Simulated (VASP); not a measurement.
# RbLuO2 (R-3m) in VASP: notebook, part 2 of 3

VASP 6.6.1.

## 3. Electric field gradients, PBEsol (15.66 Å³/atom)

This run uses another cell than the first one, of 15.66 Å³/atom.

Input file INCAR:

```
  PREC = Accurate
  ENCUT = 520
  EDIFF = 1E-8
  ISMEAR = -1
  SIGMA = 0.03
  LREAL = F
  LASPH = T
  NELM = 100
  ALGO = Normal
  ISIF = 2
  LWAVE = F
  LCHARG = F
  GGA = PS
  LEFG = T
  NBANDS = 31
```

Input file KPOINTS:

```
Automatic mesh
0
Gamma
  10 10 10
```

Input file POSCAR:

```
RbLuO2
1.0
    1.6885910403      0.9749084916      6.3404875682
   -1.6885910403      0.9749084916      6.3404875682
    0.0000000000     -1.9498169833      6.3404875682
Rb Lu O
1 1 2
Direct
    0.0000000000      0.0000000000      0.0000000000
    0.5000000000      0.5000000000      0.5000000000
    0.2230000000      0.2230000000      0.2230000000
    0.7770000000      0.7770000000      0.7770000000
```

Potentials or basis: VASP PAW PBE potentials, release 64 (Rb_sv, Lu, O).

Started as:

```bash
cat potpaw_PBE.64/Rb_sv/POTCAR potpaw_PBE.64/Lu/POTCAR potpaw_PBE.64/O/POTCAR > POTCAR
mpirun -np 1 vasp_std > vasp.out
```

OUTCAR:

```text
PREC = Accurate
   ENCUT = 520
   EDIFF = 1E-8
   ISMEAR = -1
   LREAL = F
   LASPH = T
   NELM = 100
   ISIF = 2
   GGA = PS

 ion  position               nearest neighbor table
   1  0.000  0.000  0.000-   4 2.86   3 2.86   4 2.86   4 2.86   3 2.86   3 2.86   2 3.72   2 3.72
                             2 3.72   2 3.72   2 3.72   2 3.72
   2  0.500  0.500  0.500-   3 2.22   4 2.22   3 2.22   3 2.22   4 2.22   4 2.22   1 3.72   1 3.72
                             1 3.72   1 3.72   1 3.72   1 3.72
   3  0.223  0.223  0.223-   2 2.22   2 2.22   2 2.22   1 2.86   1 2.86   1 2.86
   4  0.777  0.777  0.777-   2 2.22   2 2.22   2 2.22   1 2.86   1 2.86   1 2.86

[... 1050 lines left out ...]
---------------------------------------------------------------------
   1      57.791    57.791  -115.583     0.000     0.000     0.000
   2    -113.694  -113.694   227.388     0.000    -0.000     0.000
   3       0.327     0.327    -0.654    -0.000    -0.000     0.000
   4       0.327     0.327    -0.654     0.000     0.000     0.000
---------------------------------------------------------------------

 Electric field gradients after diagonalization (V/A^2)
 (convention: |V_zz| > |V_xx| > |V_yy|)
----------------------------------------------------------------------
 ion       V_xx      V_yy      V_zz     asymmetry (V_yy - V_xx)/ V_zz
----------------------------------------------------------------------
   1      57.791    57.791  -115.583       0.000
   2    -113.694  -113.694   227.388       0.000
   3       0.327     0.327    -0.654       0.000
   4       0.327     0.327    -0.654       0.000
----------------------------------------------------------------------

           NMR quadrupolar parameters

 Cq : quadrupolar parameter    Cq=e*Q*V_zz/h
 eta: asymmetry parameters     (V_yy - V_xx)/ V_zz
 Q  : nuclear electric quadrupole moment in mb (millibarn)
----------------------------------------------------------------------
 ion       Cq(MHz)       eta       Q (mb)
----------------------------------------------------------------------
   1      -0.279       0.000       1.000
   2       0.550       0.000       1.000
   3      -0.002       0.000       1.000
   4      -0.002       0.000       1.000
----------------------------------------------------------------------
```

OSZICAR:

```text
N       E                     dE             d eps       ncg     rms          rms(c)
DAV:   1     0.351096424800E+03    0.35110E+03   -0.20248E+04 10502   0.447E+03
DAV:   2     0.958847373456E+01   -0.34151E+03   -0.31883E+03  9438   0.683E+02
DAV:   3    -0.289803396194E+02   -0.38569E+02   -0.37973E+02  8636   0.136E+02
DAV:   4    -0.317769694956E+02   -0.27966E+01   -0.27863E+01 12025   0.305E+01
DAV:   5    -0.318335817093E+02   -0.56612E-01   -0.56588E-01  9530   0.371E+00    0.144E+01
DAV:   6    -0.274113362247E+02    0.44222E+01   -0.15189E+01 11018   0.543E+01    0.836E+00
DAV:   7    -0.274080672868E+02    0.32689E-02   -0.23230E+00 11139   0.253E+01    0.518E+00
DAV:   8    -0.273645224741E+02    0.43545E-01   -0.12643E+00 11636   0.273E+01    0.186E+00
DAV:   9    -0.272937933233E+02    0.70729E-01   -0.38650E-01 12115   0.154E+01    0.601E-01
DAV:  10    -0.273000972907E+02   -0.63040E-02   -0.89156E-02  8426   0.165E+00    0.198E-01
DAV:  11    -0.273005159889E+02   -0.41870E-03   -0.25401E-03 11679   0.748E-01    0.622E-02
DAV:  12    -0.273004939543E+02    0.22035E-04   -0.31393E-04 10389   0.207E-01    0.327E-02
DAV:  13    -0.273004861309E+02    0.78234E-05   -0.55314E-05 10979   0.124E-01    0.104E-02
DAV:  14    -0.273004878571E+02   -0.17262E-05   -0.93577E-06 11388   0.545E-02    0.717E-03
DAV:  15    -0.273004869926E+02    0.86455E-06   -0.62499E-06 12383   0.818E-02    0.194E-03
DAV:  16    -0.273004870599E+02   -0.67319E-07   -0.13934E-06 10478   0.160E-02    0.149E-03
DAV:  17    -0.273004870499E+02    0.99699E-08   -0.95220E-08  8398   0.171E-03
   1 F= -.27300487E+02 E0= -.27300487E+02  d E =-.159899E-11
```

stdout:

```text
POSCAR found type information on POSCAR RbLuO
 POSCAR found :  3 types and       4 ions
 scaLAPACK will be used
 -----------------------------------------------------------------------------
|                                                                             |
|                                                                             |
|     You enforced a specific xc type in the INCAR file but a different       |
|     I HOPE YOU KNOW WHAT YOU ARE DOING!                                     |
|                                                                             |
 -----------------------------------------------------------------------------

 LDA part: xc-table for (Slater+PW92), standard interpolation
 POSCAR, INCAR and KPOINTS ok, starting setup
 FFT: planning ... GRIDC
 FFT: planning ... GRID_SOFT
 FFT: planning ... GRID
 WAVECAR not read
 entering main loop
ion   1

ion   2

ion   3

ion   4
```

It took 11 min on 1 thread of Intel Xeon Platinum 8488C (Sapphire Rapids), shared host; peak memory 0.51 GiB.

Results:

| Item | Value |
| --- | --- |
| Free energy | -27.3005 eV |
| Pressure | 4.0 GPa |
| Largest force | 0.740 eV/Å |
| Band gap on the k mesh | 3.06 eV (least direct gap 3.32 eV) |
| Largest electric field gradient by atom | Rb -115.6; Lu +227.4; O -0.7 V/Å² |

Forces on the atoms (eV/Å):
```
Rb   0.000  0.000  0.000
Lu   0.000  0.000  0.000
O    0.000  0.000  0.740
O    0.000  0.000 -0.740
```

Electric field gradients, principal values (V/Å²):
```
atom     least    middle  greatest (by size)
1 Rb    57.791    57.791            -115.583
2 Lu  -113.694  -113.694             227.388
 3 O     0.327     0.327              -0.654
 4 O     0.327     0.327              -0.654
```

Caveat: the cell stands under pressure; without QUAD_EFG the Cq values of the log hold for a quadrupole moment of 1 mb, not for the nuclei; the PAW data sets were made with another functional, which shifts forces and pressure a little; spin-orbit coupling is left out, which moves the levels of the heavy elements.

## 4. Electric field gradients, PBEsol (16.14 Å³/atom)

This run uses another cell than the first one, of 16.14 Å³/atom.

Input file INCAR:

```
PREC = Accurate
ENCUT = 520
EDIFF = 1E-8
ISMEAR = -1
SIGMA = 0.03
LREAL = False
LASPH = True
NELM = 80
ALGO = Normal
ISIF = 2
LWAVE = False
LCHARG = False
GGA = PS
LEFG = True
NBANDS = 31
```

Input file KPOINTS:

```
regular mesh
0
Gamma
  10 10 10
```

Input file POSCAR:

```
RbLuO2
1.0
    1.7056486699      0.9847567187      6.4045372322
   -1.7056486699      0.9847567187      6.4045372322
    0.0000000000     -1.9695134374      6.4045372322
Rb Lu O
1 1 2
Direct
    0.0000000000      0.0000000000      0.0000000000
    0.5000000000      0.5000000000      0.5000000000
    0.2230000000      0.2230000000      0.2230000000
    0.7770000000      0.7770000000      0.7770000000
```

Potentials or basis: VASP PAW PBE potentials, release 64 (Rb_sv, Lu, O).

Started as:

```bash
cat potpaw_PBE.64/Rb_sv/POTCAR potpaw_PBE.64/Lu/POTCAR potpaw_PBE.64/O/POTCAR > POTCAR
mpirun -np 1 vasp_std > vasp.out
```

OUTCAR:

```text
PREC = Accurate
   ENCUT = 520
   EDIFF = 1E-8
   ISMEAR = -1
   LREAL = False
   LASPH = True
   NELM = 80
   ISIF = 2
   GGA = PS

 ion  position               nearest neighbor table
   1  0.000  0.000  0.000-   4 2.89   3 2.89   4 2.89   4 2.89   3 2.89   3 2.89   2 3.76   2 3.76
                             2 3.76   2 3.76   2 3.76   2 3.76
   2  0.500  0.500  0.500-   3 2.25   4 2.25   3 2.25   3 2.25   4 2.25   4 2.25   1 3.76   1 3.76
                             1 3.76   1 3.76   1 3.76   1 3.76
   3  0.223  0.223  0.223-   2 2.25   2 2.25   2 2.25   1 2.89   1 2.89   1 2.89
   4  0.777  0.777  0.777-   2 2.25   2 2.25   2 2.25   1 2.89   1 2.89   1 2.89

  LATTYP: Found a trigonal (rhomboedric) cell.
 ALAT       =     6.7005283627
 COS(alpha) =     0.8704041616

  Lattice vectors:

 A1 = (   1.7056486699,   0.9847567187,   6.4045372322)
 A2 = (  -1.7056486699,   0.9847567187,   6.4045372322)
 A3 = (   0.0000000000,  -1.9695134374,   6.4045372322)

Analysis of symmetry for initial positions (statically):
=====================================================================
 Subroutine PRICEL returns:
 Original cell was already a primitive cell.

 Routine SETGRP: Setting up the symmetry group for a
[... 1021 lines left out ...]
      0.00000      0.00000     14.92898         0.000000     -0.000000     -0.511357
 -----------------------------------------------------------------------------------
    total drift:                                0.000000      0.000000      0.000000

  FREE ENERGIE OF THE ION-ELECTRON SYSTEM (eV)
  ---------------------------------------------------
  free  energy   TOTEN  =       -27.3289733205 eV

  energy  without entropy=      -27.3289733205  energy(sigma->0) =      -27.32897332

 Electric field gradients (V/A^2)
---------------------------------------------------------------------
 ion       V_xx      V_yy      V_zz      V_xy      V_xz      V_yz
---------------------------------------------------------------------
   1      55.687    55.687  -111.374    -0.000    -0.000    -0.000
   2    -109.508  -109.508   219.016     0.000    -0.000    -0.000
   3       0.608     0.608    -1.216    -0.000    -0.000    -0.000
   4       0.608     0.608    -1.216     0.000     0.000    -0.000
---------------------------------------------------------------------

 Electric field gradients after diagonalization (V/A^2)
 (convention: |V_zz| > |V_xx| > |V_yy|)
----------------------------------------------------------------------
 ion       V_xx      V_yy      V_zz     asymmetry (V_yy - V_xx)/ V_zz
----------------------------------------------------------------------
   1      55.687    55.687  -111.374       0.000
   2    -109.508  -109.508   219.016       0.000
   3       0.608     0.608    -1.216       0.000
   4       0.608     0.608    -1.216       0.000
----------------------------------------------------------------------

           NMR quadrupolar parameters

 Cq : quadrupolar parameter    Cq=e*Q*V_zz/h
 eta: asymmetry parameters     (V_yy - V_xx)/ V_zz
 Q  : nuclear electric quadrupole moment in mb (millibarn)
----------------------------------------------------------------------
 ion       Cq(MHz)       eta       Q (mb)
----------------------------------------------------------------------
   1      -0.269       0.000       1.000
   2       0.530       0.000       1.000
   3      -0.003       0.000       1.000
   4      -0.003       0.000       1.000
----------------------------------------------------------------------
```

OSZICAR:

```text
N       E                     dE             d eps       ncg     rms          rms(c)
DAV:   1     0.350753978648E+03    0.35075E+03   -0.20410E+04 10535   0.445E+03
DAV:   2     0.100939460604E+02   -0.34066E+03   -0.31657E+03  9300   0.673E+02
DAV:   3    -0.288795606133E+02   -0.38974E+02   -0.38353E+02  8594   0.136E+02
[... 11 lines left out ...]
DAV:  15    -0.273289732086E+02    0.10222E-05   -0.58474E-06 12189   0.784E-02    0.124E-03
DAV:  16    -0.273289733637E+02   -0.15510E-06   -0.14530E-06 10378   0.108E-02    0.160E-03
DAV:  17    -0.273289733416E+02    0.22093E-07   -0.72553E-08 10225   0.211E-03    0.894E-04
DAV:  18    -0.273289733240E+02    0.17535E-07   -0.36424E-08  8659   0.145E-03    0.125E-04
DAV:  19    -0.273289733205E+02    0.35507E-08   -0.22907E-09  4979   0.147E-03
   1 F= -.27328973E+02 E0= -.27328973E+02  d E =-.317287E-10
```

Run time: 12 min. Hardware: 1 thread of Intel Xeon Platinum 8488C (Sapphire Rapids), shared host; peak memory 0.53 GiB.

What came out:

```
Free energy                             : -27.3290 eV
Pressure                                : 0.5 GPa
Largest force                           : 0.511 eV/Å
Band gap on the k mesh                  : 3.14 eV (least direct gap 3.21 eV)
Largest electric field gradient by atom : Rb -111.4; Lu +219.0; O -1.2 V/Å²
```

Forces on the atoms (eV/Å):
```
Rb   0.000  0.000  0.000
Lu   0.000  0.000  0.000
O    0.000  0.000  0.511
O    0.000  0.000 -0.511
```

Electric field gradients, principal values (V/Å²):
| atom | least | middle | greatest (by size) |
| --- | --- | --- | --- |
| 1 Rb | 55.687 | 55.687 | -111.374 |
| 2 Lu | -109.508 | -109.508 | 219.016 |
| 3 O | 0.608 | 0.608 | -1.216 |
| 4 O | 0.608 | 0.608 | -1.216 |

Caveat: without QUAD_EFG the Cq values of the log hold for a quadrupole moment of 1 mb, not for the nuclei; the PAW data sets were made with another functional, which shifts forces and pressure a little; spin-orbit coupling is left out, which moves the levels of the heavy elements. A k mesh can miss the band edges.

(Continued in part 3 of 3.)
